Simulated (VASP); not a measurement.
The system is Te2Au.

```
Te Au
1.0
     3.59735   -2.20730    0.00000
     3.59735    2.20730    0.00000
    -0.00336    0.00000    5.07030
Te Au
2 1
Direct
  0.68935 0.68935 0.28833
  0.31065 0.31065 0.71167
  0.00000 0.00000 0.00000
```

| Property | Result |
| --- | --- |
| Program | VASP 6.6.1 |
| Task | relaxation of cell and atoms |
| Functional | PBEsol |
| Potentials or basis | VASP PAW PBE potentials, release 64 (Te, Au) |
| Cutoff | 600 eV |
| k mesh | 10 × 10 × 8 |
| Occupations | methfessel-paxton, width 0.1 eV |
| Spin | no spin polarisation |

At the start: pressure -2.5 GPa; volume 26.84 Å³/atom.

Where does the relaxation end?

Over 18 steps the energy falls by 31.5 meV/atom and the volume is 25.31 Å³/atom (-5.7 %); space group P-3m1 (No. 164, to 0.05 Å).

The path:
```tsv
step	energy change (eV)	largest force (eV/Å)	pressure (GPa)	volume (Å³)
1	0.0000	0.1215	-2.52	80.52
2	-0.0464	0.2796	1.75	75.67
3	-0.0499	0.2447	0.76	76.62
4	-0.0603	0.1694	-0.16	77.04
5	-0.0604	0.1709	-0.23	77.08
6	-0.0690	0.1653	-0.14	76.87
7	-0.0816	0.1388	0.32	76.19
8	-0.0835	0.0557	-0.68	76.90
9	-0.0838	0.0737	-0.45	76.71
10	-0.0871	0.0641	-0.17	76.31
11	-0.0886	0.0979	0.27	75.71
12	-0.0906	0.1256	0.19	75.69
13	-0.0914	0.1550	0.13	75.65
14	-0.0930	0.1085	0.01	75.82
15	-0.0941	0.0285	-0.20	76.12
16	-0.0943	0.0222	0.16	75.83
17	-0.0944	0.0104	0.04	75.93
18	-0.0944	0.0100	0.03	75.94
```

Final structure:
```yaml
crystal:
  lattice:
    - [3.59846, -2.07768, -0.00276]
    - [3.59846, 2.07768, -0.00276]
    - [-0.00703, 0.00000, 5.07841]
  atoms:
    - { symbol: Te, position: [0.66889, 0.66889, 0.28920] }
    - { symbol: Te, position: [0.33111, 0.33111, 0.71080] }
    - { symbol: Au, position: [0.00000, 0.00000, 0.00000] }
```

Caveat: the PAW data sets were made with another functional, which shifts forces and pressure a little.

Cost: the PBEsol cell relaxation behind this (3 atoms in its input) needed 5 min of wall time on 4 MPI ranks of Intel Xeon 6975P-C (Granite Rapids). Launch command: `mpirun -np 4 vasp_std > vasp.out`. The host was shared, so the time is rough.
